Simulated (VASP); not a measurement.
# RuF5 (P-62m) in VASP: notebook

Runs on RuF5. Level: PBE. Tasks: relaxation of cell and atoms.

Everything below comes from runs of VASP 6.6.1. Logs are shortened: lines on timing, memory, paths and dates and some standing lists are left out, and cuts for length are marked.

**1. Starting point**

The structure is hexagonal, space group P-62m (No. 189). The conventional cell has a = 4.909 Å, b = 4.909 Å, c = 4.553 Å, α = 90.00°, β = 90.00°, γ = 120.00°. Ru (site symmetry -62m) has 12 F at 2.77 to 2.83 Å as nearest neighbours. F (site symmetry -6) has 9 F at 2.82 to 2.83 Å and 3 Ru at 2.83 Å as nearest neighbours. F (site symmetry m2m) is surrounded by 10 F at 2.74 to 2.88 Å and 2 Ru at 2.77 Å.

The cell was built by a generator and needn't be a form met in nature.

**2. Relaxation of cell and atoms, PBE**

INCAR

```
PREC = Normal
ENCUT = 520
EDIFF = 1E-4
ISMEAR = 0
SIGMA = 0.15
LREAL = F
LASPH = T
NELM = 60
ALGO = Fast
ISIF = 3
LWAVE = F
LCHARG = F
GGA = PE
IBRION = 2
NSW = 24
EDIFFG = -0.08
```

KPOINTS

```
regular mesh
0
Gamma
  3 3 3
```

POSCAR

```
RuF5
1.0
    4.9094351500      0.0000000000      0.0000000000
   -2.4547175700      4.2516955500      0.0000000000
    0.0000000000      0.0000000000      4.5534396800
Ru F
1 5
Direct
    0.0000000000      0.0000000000      0.5000000000
    0.3333333300      0.6666666700      0.5000000000
    0.0000000000      0.6781889800      0.0000000000
    0.6781889800      0.0000000000      0.0000000000
    0.3218110200      0.3218110200      0.0000000000
    0.6666666700      0.3333333300      0.5000000000
```

Potentials or basis: VASP PAW PBE potentials, release 64 (Ru_pv, F).

Run with:

```
cat potpaw_PBE.64/Ru_pv/POTCAR potpaw_PBE.64/F/POTCAR > POTCAR
mpirun -np 1 vasp_std > vasp.out
```

OUTCAR:

```text
PREC = Normal
   ENCUT = 520
   EDIFF = 1E-4
   ISMEAR = 0
   LREAL = F
   LASPH = T
   NELM = 60
   ISIF = 3
   GGA = PE
   IBRION = 2
   NSW = 24
   EDIFFG = -0.08

 ion  position               nearest neighbor table
   1  0.000  0.000  0.500-
   2  0.333  0.667  0.500-
   3  0.000  0.678  0.000-
   4  0.678  0.000  0.000-
   5  0.322  0.322  0.000-
   6  0.667  0.333  0.500-

  LATTYP: Found a hexagonal cell.
 ALAT       =     4.9094351500
 C/A-ratio  =     0.9274874891

  Lattice vectors:

 A1 = (   4.9094351500,   0.0000000000,   0.0000000000)
 A2 = (  -2.4547175700,   4.2516955500,   0.0000000000)
 A3 = (   0.0000000000,   0.0000000000,   4.5534396800)

Analysis of symmetry for initial positions (statically):
=====================================================================
 Subroutine PRICEL returns:
 Original cell was already a primitive cell.

 Routine SETGRP: Setting up the symmetry group for a
 hexagonal supercell.

 Subroutine GETGRP returns: Found 12 space group operations
 (whereof 12 operations were pure point group operations)
 out of a pool of 24 trial point group operations.

The static configuration has the point symmetry D_3h.

Analysis of symmetry for dynamics (positions and initial velocities):
=====================================================================
 Subroutine PRICEL returns:
 Original cell was already a primitive cell.

 Routine SETGRP: Setting up the symmetry group for a
 hexagonal supercell.

 Subroutine GETGRP returns: Found 12 space group operations
 (whereof 12 operations were pure point group operations)
 out of a pool of 24 trial point group operations.

The dynamic configuration has the point symmetry D_3h.

 Subroutine INISYM returns: Found 12 space group operations
 (whereof 12 operations are pure point group operations),
 and found     1 'primitive' translations

----------------------------------------------------------------------------------------

                                     Primitive cell

  volume of cell :      95.0459

  direct lattice vectors                    reciprocal lattice vectors
     4.909435150  0.000000000  0.000000000     0.203689420  0.117600142  0.000000000
    -2.454717570  4.251695550  0.000000000     0.000000000  0.235200284  0.000000000
     0.000000000  0.000000000  4.553439680     0.000000000  0.000000000  0.219614197

  length of vectors
     4.909435150  4.909435140  4.553439680     0.235200283  0.235200284  0.219614197

  position of ions in fractional coordinates (direct lattice)
     0.000000000  0.000000000  0.500000000
     0.333333330  0.666666670  0.500000000
     1.000000000  0.678188980  0.000000000
     0.678188980  0.000000000  0.000000000
     0.321811020  0.321811020  0.000000000
     0.666666670  0.333333330  0.500000000

  ion indices of the primitive-cell ions
   primitive index   ion index
                 1           1
                 2           2
                 3           3
                 4           4
                 5           5
                 6           6

----------------------------------------------------------------------------------------

 KPOINTS: regular mesh

Automatic generation of k-mesh.
 Grid dimensions read from file:
 generate k-points for:    3    3    3

 Generating k-lattice:

  Cartesian coordinates                     Fractional coordinates (reciprocal lattice)
     0.067896473  0.039200047  0.000000000     0.333333333  0.000000000  0.000000000
     0.000000000  0.078400095  0.000000000     0.000000000  0.333333333  0.000000000
     0.000000000  0.000000000  0.073204732     0.000000000  0.000000000  0.333333333

  Length of vectors
     0.078400094  0.078400095  0.073204732

  Shift w.r.t. Gamma in fractional coordinates (k-lattice)
     0.000000000  0.000000000  0.000000000

 Subroutine IBZKPT returns following result:
 ===========================================

 Found      6 irreducible k-points:

 Following reciprocal coordinates:
            Coordinates               Weight
  0.000000  0.000000  0.000000      1.000000
  0.333333  0.000000  0.000000      6.000000
  0.333333  0.333333  0.000000      2.000000
  0.000000  0.000000  0.333333      2.000000
  0.333333  0.000000  0.333333     12.000000
  0.333333  0.333333  0.333333      4.000000
   k-points           NKPTS =      6   k-points in BZ     NKDIM =      6   number of bands    NBANDS=     29
   number of dos      NEDOS =    301   number of ions     NIONS =      6
   total plane-waves  NPLWV =  21952
   dimension x,y,z NGX =    28 NGY =   28 NGZ =   28
   dimension x,y,z NGXF=    56 NGYF=   56 NGZF=   56
   ions per type =               1   5
   NGX,Y,Z   is equivalent  to a cutoff of   9.48,  9.48, 10.22 a.u.
   NGXF,Y,Z  is equivalent  to a cutoff of  18.96, 18.96, 20.45 a.u.
 SYSTEM =  unknown system
   PREC   = normal    normal or accurate (medium, high low for compatibility)
   ISTART =      0    job   : 0-new  1-cont  2-samecut
   ICHARG =      2    charge: 1-file 2-atom 10-const
   ISPIN  =      1    spin polarized calculation?
   LNONCOLLINEAR =      F non collinear calculations
   LSORBIT =      F    spin-orbit coupling
   LASPH  =      T    aspherical Exc in radial PAW
   ENCUT  =  520.0 eV  38.22 Ry    6.18 a.u.   9.13  9.13  8.47*2*pi/ulx,y,z
   NELM   =     60;   NELMIN=  2; NELMDL= -5     # of ELM steps
   EDIFF  = 0.1E-03   stopping-criterion for ELM
   LREAL  =      F    real-space projection
   EDIFFG = -.8E-01   stopping-criterion for IOM
   NSW    =     24    number of steps for IOM
   IBRION =      2    ionic relax: 0-MD 1-quasi-New 2-CG
   NFREE  =      1    steps in history (QN), initial steepest desc. (CG)
   ISIF   =      3    stress and relaxation
   ISYM   =      2    0-nonsym 1-usesym 2-fastsym
   POTIM  = 0.5000    time-step for ionic-motion
   TEBEG  =    0.0;   TEEND  =   0.0 temperature during run
   PSTRESS=    0.0 pullay stress
   NELECT =      49.0000    total number of electrons
   NUPDOWN=      -1.0000    fix difference up-down
   EMIN   =  10.00;   EMAX   =-10.00  energy-range for DOS
   EFERMI =   0.00;   METHOD = LEGACY
   ISMEAR =     0;   SIGMA  =   0.15  broadening in eV -4-tet -1-fermi 0-gaus
   EFERMI_NEDOS =   21; number of points for ismear=-14 and -15
   IALGO  =     68    algorithm
   IMIX   =      4    mixing-type and parameters
     AMIX     =   0.40;   BMIX     =  1.00
     AMIX_MAG =   1.60;   BMIX_MAG =  1.00
  volume/ion in A,a.u.               =      15.84       106.90
  Fermi-wavevector in a.u.,A,eV,Ry     =   1.312691  2.480626 23.444975  1.723157
  Thomas-Fermi vector in A             =   2.443066
   LORBIT       =      0    0 simple, 1 ext, 2 COOP (PROOUT), +10 PAW based schemes
   GGA     = PE    functional components
   LHFCALC =     F    Hartree Fock is set to
   AEXX    =    0.0000 exact exchange contribution
   IVDW    =     0    specifies the selected vdW correction
   LEPSILON=     F    determine dielectric tensor
   LRPA    =     F    only Hartree local field effects (RPA)
 conjugate gradient relaxation of ions
 non-spin polarized calculation
 RMM-DIIS sequential band-by-band and
 Gauss-broadening in eV      SIGMA  =   0.15
  energy-cutoff  :      520.00
  volume of cell :       95.05
 maximum number of plane-waves:      2572
   NGX = 19   NGY = 19   NGZ = 17

--------------------------------------- Ionic step        1  -------------------------------------------

 number of electron      48.9999922 magnetization

 Free energy of the ion-electron system (eV)
  ---------------------------------------------------
  ext. energy  EPLUGINS =         0.00000000
  ---------------------------------------------------
  free energy    TOTEN  =       -15.89196796 eV

  energy without entropy =      -15.65968350  energy(sigma->0) =      -15.77582573

 E-fermi :  -2.6755     XC(G=0):  -9.0175

 val. band max:       -2.7325929235   @ k =   0.3333   0.0000   0.0000
 cond. band min:      -2.6570246821   @ k =   0.3333   0.0000   0.3333
 fundamental gap:      0.0755682414
 Fermi energy:        -2.6755317194

 k-point     1 :       0.0000    0.0000    0.0000
  band No.  band energies     occupation
      1     -45.6799      2.00000
      2     -45.4843      2.00000
      3     -45.4843      2.00000
      4     -22.8641      2.00000
      5     -22.3919      2.00000
      6     -22.3176      2.00000
[... 218 lines left out ...]
  energy  without entropy=      -15.6596834997  energy(sigma->0) =      -15.77582573

--------------------------------------- Ionic step        2  -------------------------------------------

 number of electron      48.9999937 magnetization

 E-fermi :  -0.0717     XC(G=0): -10.5365

 val. band max:       -0.1951700698   @ k =   0.3333   0.0000   0.0000
 cond. band min:      -0.0360378691   @ k =   0.3333   0.0000   0.3333
 fundamental gap:      0.1591322007
 Fermi energy:        -0.0717134739

 k-point     1 :       0.0000    0.0000    0.0000
  band No.  band energies     occupation
      1     -43.8638      2.00000
      2     -43.4726      2.00000
      3     -43.4726      2.00000
      4     -21.5981      2.00000
      5     -20.5686      2.00000
      6     -20.3602      2.00000
[... 218 lines left out ...]
  energy  without entropy=      -19.3107626283  energy(sigma->0) =      -19.36297112

--------------------------------------- Ionic step        3  -------------------------------------------

 number of electron      49.0000014 magnetization

 E-fermi :  23.0054     XC(G=0): -17.7086

 val. band max:       22.6508245415   @ k =   0.3333   0.3333   0.3333
 cond. band min:      23.0391608412   @ k =   0.3333   0.0000   0.3333
 fundamental gap:      0.3883362998
 Fermi energy:        23.0053950947

 k-point     1 :       0.0000    0.0000    0.0000
  band No.  band energies     occupation
      1     -28.6911      2.00000
      2     -26.6718      2.00000
      3     -26.6718      2.00000
      4     -17.2821      2.00000
      5     -10.1611      2.00000
      6      -5.7330      2.00000
[... 214 lines left out ...]
  FREE ENERGIE OF THE ION-ELECTRON SYSTEM (eV)
  ---------------------------------------------------
  free  energy   TOTEN  =        36.1479278657 eV

  energy  without entropy=       36.1837395912  energy(sigma->0) =       36.16583373

 E-fermi :   2.2365     XC(G=0): -11.4311

 val. band max:        2.2175830016   @ k =   0.3333   0.3333   0.3333
 cond. band min:       2.2625263976   @ k =   0.3333   0.0000   0.3333
 fundamental gap:      0.0449433959
 Fermi energy:         2.2364628410

 k-point     1 :       0.0000    0.0000    0.0000
  band No.  band energies     occupation
      1     -42.3907      2.00000
      2     -41.6746      2.00000
      3     -41.6746      2.00000
      4     -21.9168      2.00000
      5     -20.0173      2.00000
      6     -20.0173      2.00000
[... 181 lines left out ...]
     28       3.4031      0.00000
     29      11.1485      0.00000

[... ionic steps 4 to 15 ...]

--------------------------------------- Ionic step       16  -------------------------------------------

 number of electron      49.0000011 magnetization

------------------------ aborting loop because EDIFF is reached ----------------------------------------

  FORCE on cell =-STRESS in cart. coord.  units (eV):
  Direction    XX          YY          ZZ          XY          YZ          ZX
  --------------------------------------------------------------------------------------
  -------------------------------------------------------------------------------------
  Total        1.8175468      1.8175468      2.7866652      0.0000000     -0.0000000      0.0000000
  in kB       47.7836026     47.7836025     73.2618860      0.0000000     -0.0000000      0.0000000
  external PRESSURE =      56.2763637 kB  Pullay stress =       0.0000000 kB
[... 65 lines left out ...]
  energy  without entropy=      -21.6341359148  energy(sigma->0) =      -21.68287740

--------------------------------------- Ionic step       18  -------------------------------------------

 number of electron      48.9999985 magnetization

 Free energy of the ion-electron system (eV)
  ---------------------------------------------------
  ext. energy  EPLUGINS =         0.00000000
  ---------------------------------------------------
  free energy    TOTEN  =       -21.74192515 eV

  energy without entropy =      -21.64549958  energy(sigma->0) =      -21.69371236

 E-fermi :   1.4507     XC(G=0): -11.0512

 val. band max:        1.3947866125   @ k =   0.3333   0.3333   0.3333
 cond. band min:       1.4650034618   @ k =   0.3333   0.0000   0.3333
 fundamental gap:      0.0702168493
 Fermi energy:         1.4506625565

 k-point     1 :       0.0000    0.0000    0.0000
  band No.  band energies     occupation
      1     -42.9632      2.00000
      2     -42.3193      2.00000
      3     -42.3193      2.00000
      4     -22.3559      2.00000
      5     -20.7654      2.00000
      6     -20.7654      2.00000
[... 214 lines left out ...]
  FREE ENERGIE OF THE ION-ELECTRON SYSTEM (eV)
  ---------------------------------------------------
  free  energy   TOTEN  =       -21.7419251481 eV

  energy  without entropy=      -21.6454995768  energy(sigma->0) =      -21.69371236

 reached required accuracy - stopping structural energy minimisation
```

Wall time 2 min (1 thread of Intel Xeon 6975P-C (Granite Rapids), shared host); peak memory 0.17 GiB.

Results:

| Quantity | Value |
| --- | --- |
| Free energy | -21.7419 eV |
| Relaxed volume | 10.41 Å³/atom |
| Relaxed cell | a = 4.700 Å, b = 4.700 Å, c = 3.265 Å, α = 90.00°, β = 90.00°, γ = 120.00° |
| Space group after relaxing (to 0.05 Å) | P-62m (No. 189) |
| Energy gained by relaxing | 975.0 meV/atom |
| Ionic steps | 18 |
| Pressure after relaxing | -0.3 GPa |
| Largest force after relaxing | 0.024 eV/Å |
| Band gap on the k mesh | none (metal or under the smearing width) |

Forces on the atoms (eV/Å):
```
Ru   0.000  0.000  0.000
F    0.000  0.000  0.000
F   -0.012  0.021  0.000
F    0.024  0.000  0.000
F   -0.012 -0.021  0.000
F    0.000  0.000  0.000
```

The path:
```tsv
step	energy change (eV)	largest force (eV/Å)	pressure (GPa)	volume (Å³)
1	0.0000	1.2952	-19.60	95.05
2	-3.5232	1.2994	-20.92	70.79
3	52.0399	42.0961	1190.48	23.20
4	-3.6489	1.8426	-19.58	67.63
5	-2.3749	1.3096	88.91	41.57
6	-4.6304	1.8430	-11.99	59.21
7	-4.7755	1.0668	18.44	49.77
8	-4.9292	1.5433	1.12	53.86
9	-4.9326	1.4850	2.96	53.19
10	-5.2920	0.4273	11.47	52.53
11	-5.2950	0.6637	12.46	52.46
12	-5.5609	0.6588	8.53	54.62
13	-5.7856	0.7164	5.49	58.72
14	-5.7993	0.7638	6.18	60.01
15	-5.7745	0.8753	6.51	61.96
16	-5.7937	0.8174	5.63	60.94
17	-5.8397	0.3323	-2.58	63.12
18	-5.8500	0.0244	-0.31	62.46
```

Final structure:
```
Ru F
1.0
     4.70014    0.00000    0.00000
    -2.35007    4.07044    0.00000
     0.00000    0.00000    3.26453
Ru F
1 5
Direct
  0.00000 0.00000 0.50000
  0.33333 0.66667 0.50000
  0.00000 0.73033 0.00000
  0.73033 0.00000 0.00000
  0.26967 0.26967 0.00000
  0.66667 0.33333 0.50000
```

Levels at points of the mesh, in eV from the Fermi level:
```
           k point  band 22  band 23  band 24  band 25  band 26  band 27
(0.00, 0.00, 0.00)    -0.71    -0.54    -0.06     0.30     0.30     1.37
```

Caveat: the k mesh is coarse (spacing up to 0.49 Å⁻¹), so the values aren't converged; the volume moved by over 15 % at a fixed basis, so the end points are rough; an odd number of electrons without spin polarisation forces a metal; a magnetic or distorted state may lie lower; the relaxation stopped at a loose force limit of 0.08 eV/Å, so its end isn't a converged minimum.

(Continued in part 2 of 3.)
